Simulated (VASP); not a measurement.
# CaPb3 (Pm-3m) in VASP: a series of runs

CaPb3 is run at these levels: PBEsol; tasks: single point, relaxation of cell and atoms.

Program: VASP 6.6.1. These are calculated values, not measurements. Logs are shortened: lines on timing, memory, paths and dates and some standing lists are left out, and cuts for length are marked.

## Step 1: The cell of the first run

The structure is cubic, space group Pm-3m (No. 221). Conventional cell: a = 4.883 Å, b = 4.883 Å, c = 4.883 Å, α = 90.00°, β = 90.00°, γ = 90.00°. Ca (site symmetry m-3m) has 12 Pb at 3.45 Å within 4.5 Å. Pb (site symmetry 4/mmm) has 4 Ca at 3.45 Å and 8 Pb at 3.45 Å within 4.5 Å.

## Step 2: Single point, PBEsol

The input, INCAR:

```
SYSTEM = CaPb3
ALGO = Normal
EDIFF = 1E-6
ENCUT = 520
GGA = PS
ISIF = 2
ISMEAR = -1
LASPH = .TRUE.
LCHARG = .FALSE.
LREAL = .FALSE.
LWAVE = .FALSE.
NBANDS = 34
NELM = 60
PREC = Accurate
SIGMA = 0.15
```

The input, KPOINTS:

```
k-points
0
G
  4 4 4
  0 0 0
```

The input, POSCAR:

```
CaPb3
1.0
    4.8825020393      0.0000000000      0.0000000000
    0.0000000000      4.8825020393      0.0000000000
    0.0000000000      0.0000000000      4.8825020393
Ca Pb
1 3
Direct
    0.0000000000      0.0000000000      0.0000000000
    0.0000000000      0.5000000000      0.5000000000
    0.5000000000      0.0000000000      0.5000000000
    0.5000000000      0.5000000000      0.0000000000
```

Potentials or basis: VASP PAW PBE potentials, release 64 (Ca_sv, Pb_d).

On the command line:

```bash
$ cat potpaw_PBE.64/Ca_sv/POTCAR potpaw_PBE.64/Pb_d/POTCAR > POTCAR
$ mpirun -np 1 vasp_std > vasp.out
```

OUTCAR:

```text
SYSTEM = CaPb3
   EDIFF = 1E-6
   ENCUT = 520
   GGA = PS
   ISIF = 2
   ISMEAR = -1
   LASPH = .TRUE.
   LREAL = .FALSE.
   NELM = 60
   PREC = Accurate

 ion  position               nearest neighbor table
   1  0.000  0.000  0.000-   2 3.45   3 3.45   4 3.45   2 3.45   3 3.45   2 3.45   4 3.45   2 3.45
                             3 3.45   4 3.45   3 3.45   4 3.45
   2  0.000  0.500  0.500-   1 3.45   3 3.45   4 3.45   1 3.45   4 3.45   1 3.45   3 3.45   1 3.45
                             3 3.45   4 3.45   4 3.45   3 3.45
   3  0.500  0.000  0.500-   1 3.45   2 3.45   4 3.45   1 3.45   4 3.45   2 3.45   4 3.45   4 3.45
                             1 3.45   2 3.45   1 3.45   2 3.45
   4  0.500  0.500  0.000-   1 3.45   2 3.45   3 3.45   2 3.45   3 3.45   1 3.45   3 3.45   3 3.45
                             1 3.45   2 3.45   2 3.45   1 3.45

  LATTYP: Found a simple cubic cell.
 ALAT       =     4.8825020393

  Lattice vectors:

 A1 = (   4.8825020393,   0.0000000000,   0.0000000000)
 A2 = (   0.0000000000,   4.8825020393,   0.0000000000)
 A3 = (   0.0000000000,   0.0000000000,   4.8825020393)

Analysis of symmetry for initial positions (statically):
=====================================================================
 Subroutine PRICEL returns:
 Original cell was already a primitive cell.

 Routine SETGRP: Setting up the symmetry group for a
 simple cubic supercell.

 Subroutine GETGRP returns: Found 48 space group operations
 (whereof 48 operations were pure point group operations)
 out of a pool of 48 trial point group operations.

The static configuration has the point symmetry O_h .

Analysis of symmetry for dynamics (positions and initial velocities):
=====================================================================
 Subroutine PRICEL returns:
 Original cell was already a primitive cell.

 Routine SETGRP: Setting up the symmetry group for a
 simple cubic supercell.

 Subroutine GETGRP returns: Found 48 space group operations
 (whereof 48 operations were pure point group operations)
 out of a pool of 48 trial point group operations.

The dynamic configuration has the point symmetry O_h .

 Subroutine INISYM returns: Found 48 space group operations
 (whereof 48 operations are pure point group operations),
 and found     1 'primitive' translations

----------------------------------------------------------------------------------------

                                     Primitive cell

  volume of cell :     116.3931

  direct lattice vectors                    reciprocal lattice vectors
     4.882502039  0.000000000  0.000000000     0.204813022  0.000000000  0.000000000
     0.000000000  4.882502039  0.000000000     0.000000000  0.204813022  0.000000000
     0.000000000  0.000000000  4.882502039     0.000000000  0.000000000  0.204813022

  length of vectors
     4.882502039  4.882502039  4.882502039     0.204813022  0.204813022  0.204813022

  position of ions in fractional coordinates (direct lattice)
     0.000000000  0.000000000  0.000000000
     0.000000000  0.500000000  0.500000000
     0.500000000  0.000000000  0.500000000
     0.500000000  0.500000000  0.000000000

  ion indices of the primitive-cell ions
   primitive index   ion index
                 1           1
                 2           2
                 3           3
                 4           4

----------------------------------------------------------------------------------------

 KPOINTS: k-points

Automatic generation of k-mesh.
 Grid dimensions read from file:
 generate k-points for:    4    4    4

 Generating k-lattice:

  Cartesian coordinates                     Fractional coordinates (reciprocal lattice)
     0.051203256  0.000000000  0.000000000     0.250000000  0.000000000  0.000000000
     0.000000000  0.051203256  0.000000000     0.000000000  0.250000000  0.000000000
     0.000000000  0.000000000  0.051203256     0.000000000  0.000000000  0.250000000

  Length of vectors
     0.051203256  0.051203256  0.051203256

  Shift w.r.t. Gamma in fractional coordinates (k-lattice)
     0.000000000  0.000000000  0.000000000

 Subroutine IBZKPT returns following result:
 ===========================================

 Found     10 irreducible k-points:

 Following reciprocal coordinates:
            Coordinates               Weight
  0.000000  0.000000  0.000000      1.000000
  0.250000  0.000000  0.000000      6.000000
  0.500000  0.000000  0.000000      3.000000
  0.250000  0.250000  0.000000     12.000000
  0.500000  0.250000  0.000000     12.000000
  0.500000  0.500000  0.000000      3.000000
  0.250000  0.250000  0.250000      8.000000
  0.500000  0.250000  0.250000     12.000000
  0.500000  0.500000  0.250000      6.000000
  0.500000  0.500000  0.500000      1.000000
   k-points           NKPTS =     10   k-points in BZ     NKDIM =     10   number of bands    NBANDS=     34
   number of dos      NEDOS =    301   number of ions     NIONS =      4
   total plane-waves  NPLWV =  46656
   dimension x,y,z NGX =    36 NGY =   36 NGZ =   36
   dimension x,y,z NGXF=    72 NGYF=   72 NGZF=   72
   ions per type =               1   3
   NGX,Y,Z   is equivalent  to a cutoff of  12.26, 12.26, 12.26 a.u.
   NGXF,Y,Z  is equivalent  to a cutoff of  24.52, 24.52, 24.52 a.u.
 SYSTEM =  CaPb3
   PREC   = accura    normal or accurate (medium, high low for compatibility)
   ISTART =      0    job   : 0-new  1-cont  2-samecut
   ICHARG =      2    charge: 1-file 2-atom 10-const
   ISPIN  =      1    spin polarized calculation?
   LNONCOLLINEAR =      F non collinear calculations
   LSORBIT =      F    spin-orbit coupling
   LASPH  =      T    aspherical Exc in radial PAW
   ENCUT  =  520.0 eV  38.22 Ry    6.18 a.u.   9.08  9.08  9.08*2*pi/ulx,y,z
   NELM   =     60;   NELMIN=  2; NELMDL= -5     # of ELM steps
   EDIFF  = 0.1E-05   stopping-criterion for ELM
   LREAL  =      F    real-space projection
   EDIFFG = 0.1E-04   stopping-criterion for IOM
   NSW    =      0    number of steps for IOM
   IBRION =     -1    ionic relax: 0-MD 1-quasi-New 2-CG
   NFREE  =      0    steps in history (QN), initial steepest desc. (CG)
   ISIF   =      2    stress and relaxation
   ISYM   =      2    0-nonsym 1-usesym 2-fastsym
   POTIM  = 0.5000    time-step for ionic-motion
   TEBEG  =    0.0;   TEEND  =   0.0 temperature during run
   PSTRESS=    0.0 pullay stress
   NELECT =      52.0000    total number of electrons
   NUPDOWN=      -1.0000    fix difference up-down
   EMIN   =  10.00;   EMAX   =-10.00  energy-range for DOS
   EFERMI =   0.00;   METHOD = LEGACY
   ISMEAR =    -1;   SIGMA  =   0.15  broadening in eV -4-tet -1-fermi 0-gaus
   EFERMI_NEDOS =   21; number of points for ismear=-14 and -15
   IALGO  =     38    algorithm
   IMIX   =      4    mixing-type and parameters
     AMIX     =   0.40;   BMIX     =  1.00
     AMIX_MAG =   1.60;   BMIX_MAG =  1.00
  volume/ion in A,a.u.               =      29.10       196.36
  Fermi-wavevector in a.u.,A,eV,Ry     =   1.251508  2.365007 21.310416  1.566271
  Thomas-Fermi vector in A             =   2.385452
   LORBIT       =      0    0 simple, 1 ext, 2 COOP (PROOUT), +10 PAW based schemes
   GGA     = PS    functional components
   LHFCALC =     F    Hartree Fock is set to
   AEXX    =    0.0000 exact exchange contribution
   IVDW    =     0    specifies the selected vdW correction
   LEPSILON=     F    determine dielectric tensor
   LRPA    =     F    only Hartree local field effects (RPA)
 non-spin polarized calculation
  energy-cutoff  :      520.00
  volume of cell :      116.39
 maximum number of plane-waves:      3178
   NGX = 19   NGY = 19   NGZ = 19

 number of electron      52.0000013 magnetization

 Free energy of the ion-electron system (eV)
  ---------------------------------------------------
  ext. energy  EPLUGINS =         0.00000000
  ---------------------------------------------------
  free energy    TOTEN  =       -15.54397399 eV

  energy without entropy =      -15.36986510  energy(sigma->0) =      -15.45691955

 E-fermi :   6.4651     XC(G=0): -10.1624

 val. band max:        6.3125569857   @ k =   0.5000   0.2500   0.0000
 cond. band min:       6.6110754840   @ k =   0.5000   0.0000   0.0000
 fundamental gap:      0.2985184983
 Fermi energy:         6.4650680600

 k-point     1 :       0.0000    0.0000    0.0000
  band No.  band energies     occupation
      1     -34.7979      2.00000
      2     -15.9068      2.00000
      3     -15.9068      2.00000
      4     -15.9068      2.00000
      5     -10.5005      2.00000
      6     -10.5005      2.00000
[... 26 lines left out ...]
     33       9.1919      0.00000
     34       9.1919      0.00000

 k-point     2 :       0.2500    0.0000    0.0000
  band No.  band energies     occupation
      1     -34.7978      2.00000
      2     -15.9140      2.00000
      3     -15.9077      2.00000
      4     -15.9077      2.00000
      5     -10.4909      2.00000
      6     -10.4392      2.00000
[... 26 lines left out ...]
     33      10.1007      0.00000
     34      10.1007      0.00000

 k-point     3 :       0.5000    0.0000    0.0000
  band No.  band energies     occupation
      1     -34.7977      2.00000
      2     -15.9211      2.00000
      3     -15.9087      2.00000
      4     -15.9087      2.00000
      5     -10.4804      2.00000
      6     -10.3759      2.00000
[... 26 lines left out ...]
     33       9.6434      0.00000
     34      11.9523      0.00000
[... 186 lines left out ...]
 k-point     9 :       0.5000    0.5000    0.2500
  band No.  band energies     occupation
      1     -34.7974      2.00000
      2     -15.9160      2.00000
      3     -15.9160      2.00000
      4     -15.9122      2.00000
      5     -10.3855      2.00000
      6     -10.3855      2.00000
[... 26 lines left out ...]
     33      10.1725      0.00000
     34      11.9389      0.00000

 k-point    10 :       0.5000    0.5000    0.5000
  band No.  band energies     occupation
      1     -34.7973      2.00000
      2     -15.9142      2.00000
      3     -15.9142      2.00000
      4     -15.9142      2.00000
      5     -10.4023      2.00000
      6     -10.4023      2.00000
[... 26 lines left out ...]
     33      12.4215      0.00000
     34      12.4421      0.00000

------------------------ aborting loop because EDIFF is reached ----------------------------------------

  FORCE on cell =-STRESS in cart. coord.  units (eV):
  Direction    XX          YY          ZZ          XY          YZ          ZX
  --------------------------------------------------------------------------------------
  -------------------------------------------------------------------------------------
  Total       -0.0070902     -0.0070902     -0.0070902     -0.0000000     -0.0000000      0.0000000
  in kB       -0.0975976     -0.0975976     -0.0975976     -0.0000000     -0.0000000      0.0000000
  external PRESSURE =      -0.0975976 kB  Pullay stress =       0.0000000 kB

 VOLUME and BASIS-vectors are now :
 -----------------------------------------------------------------------------
  energy-cutoff  :      520.00
  volume of cell :      116.39
      direct lattice vectors                 reciprocal lattice vectors
     4.882502039  0.000000000  0.000000000     0.204813022  0.000000000  0.000000000
     0.000000000  4.882502039  0.000000000     0.000000000  0.204813022  0.000000000
     0.000000000  0.000000000  4.882502039     0.000000000  0.000000000  0.204813022

 POSITION                                       TOTAL-FORCE (eV/Angst)
 -----------------------------------------------------------------------------------
      0.00000      0.00000      0.00000         0.000000      0.000000      0.000000
      0.00000      2.44125      2.44125         0.000000      0.000000      0.000000
      2.44125      0.00000      2.44125         0.000000      0.000000      0.000000
      2.44125      2.44125      0.00000         0.000000      0.000000      0.000000
 -----------------------------------------------------------------------------------
    total drift:                                0.000000      0.000000      0.000000

  FREE ENERGIE OF THE ION-ELECTRON SYSTEM (eV)
  ---------------------------------------------------
  free  energy   TOTEN  =       -15.5439739906 eV

  energy  without entropy=      -15.3698651012  energy(sigma->0) =      -15.45691955
```

Wall time 45 s (1 thread of Intel Xeon 8259CL, shared host); peak memory 0.22 GiB.

What came out:

| Quantity | Value |
| --- | --- |
| Free energy | -15.5440 eV |
| Pressure | 0.0 GPa |
| Band gap on the k mesh | zero (bands 26 and 27 overlap by 2.03 eV) |

Caveat: the PAW data sets were made with another functional, which shifts forces and pressure a little; spin-orbit coupling is left out, which moves the levels of the heavy elements.

(Continued in part 2 of 2.)
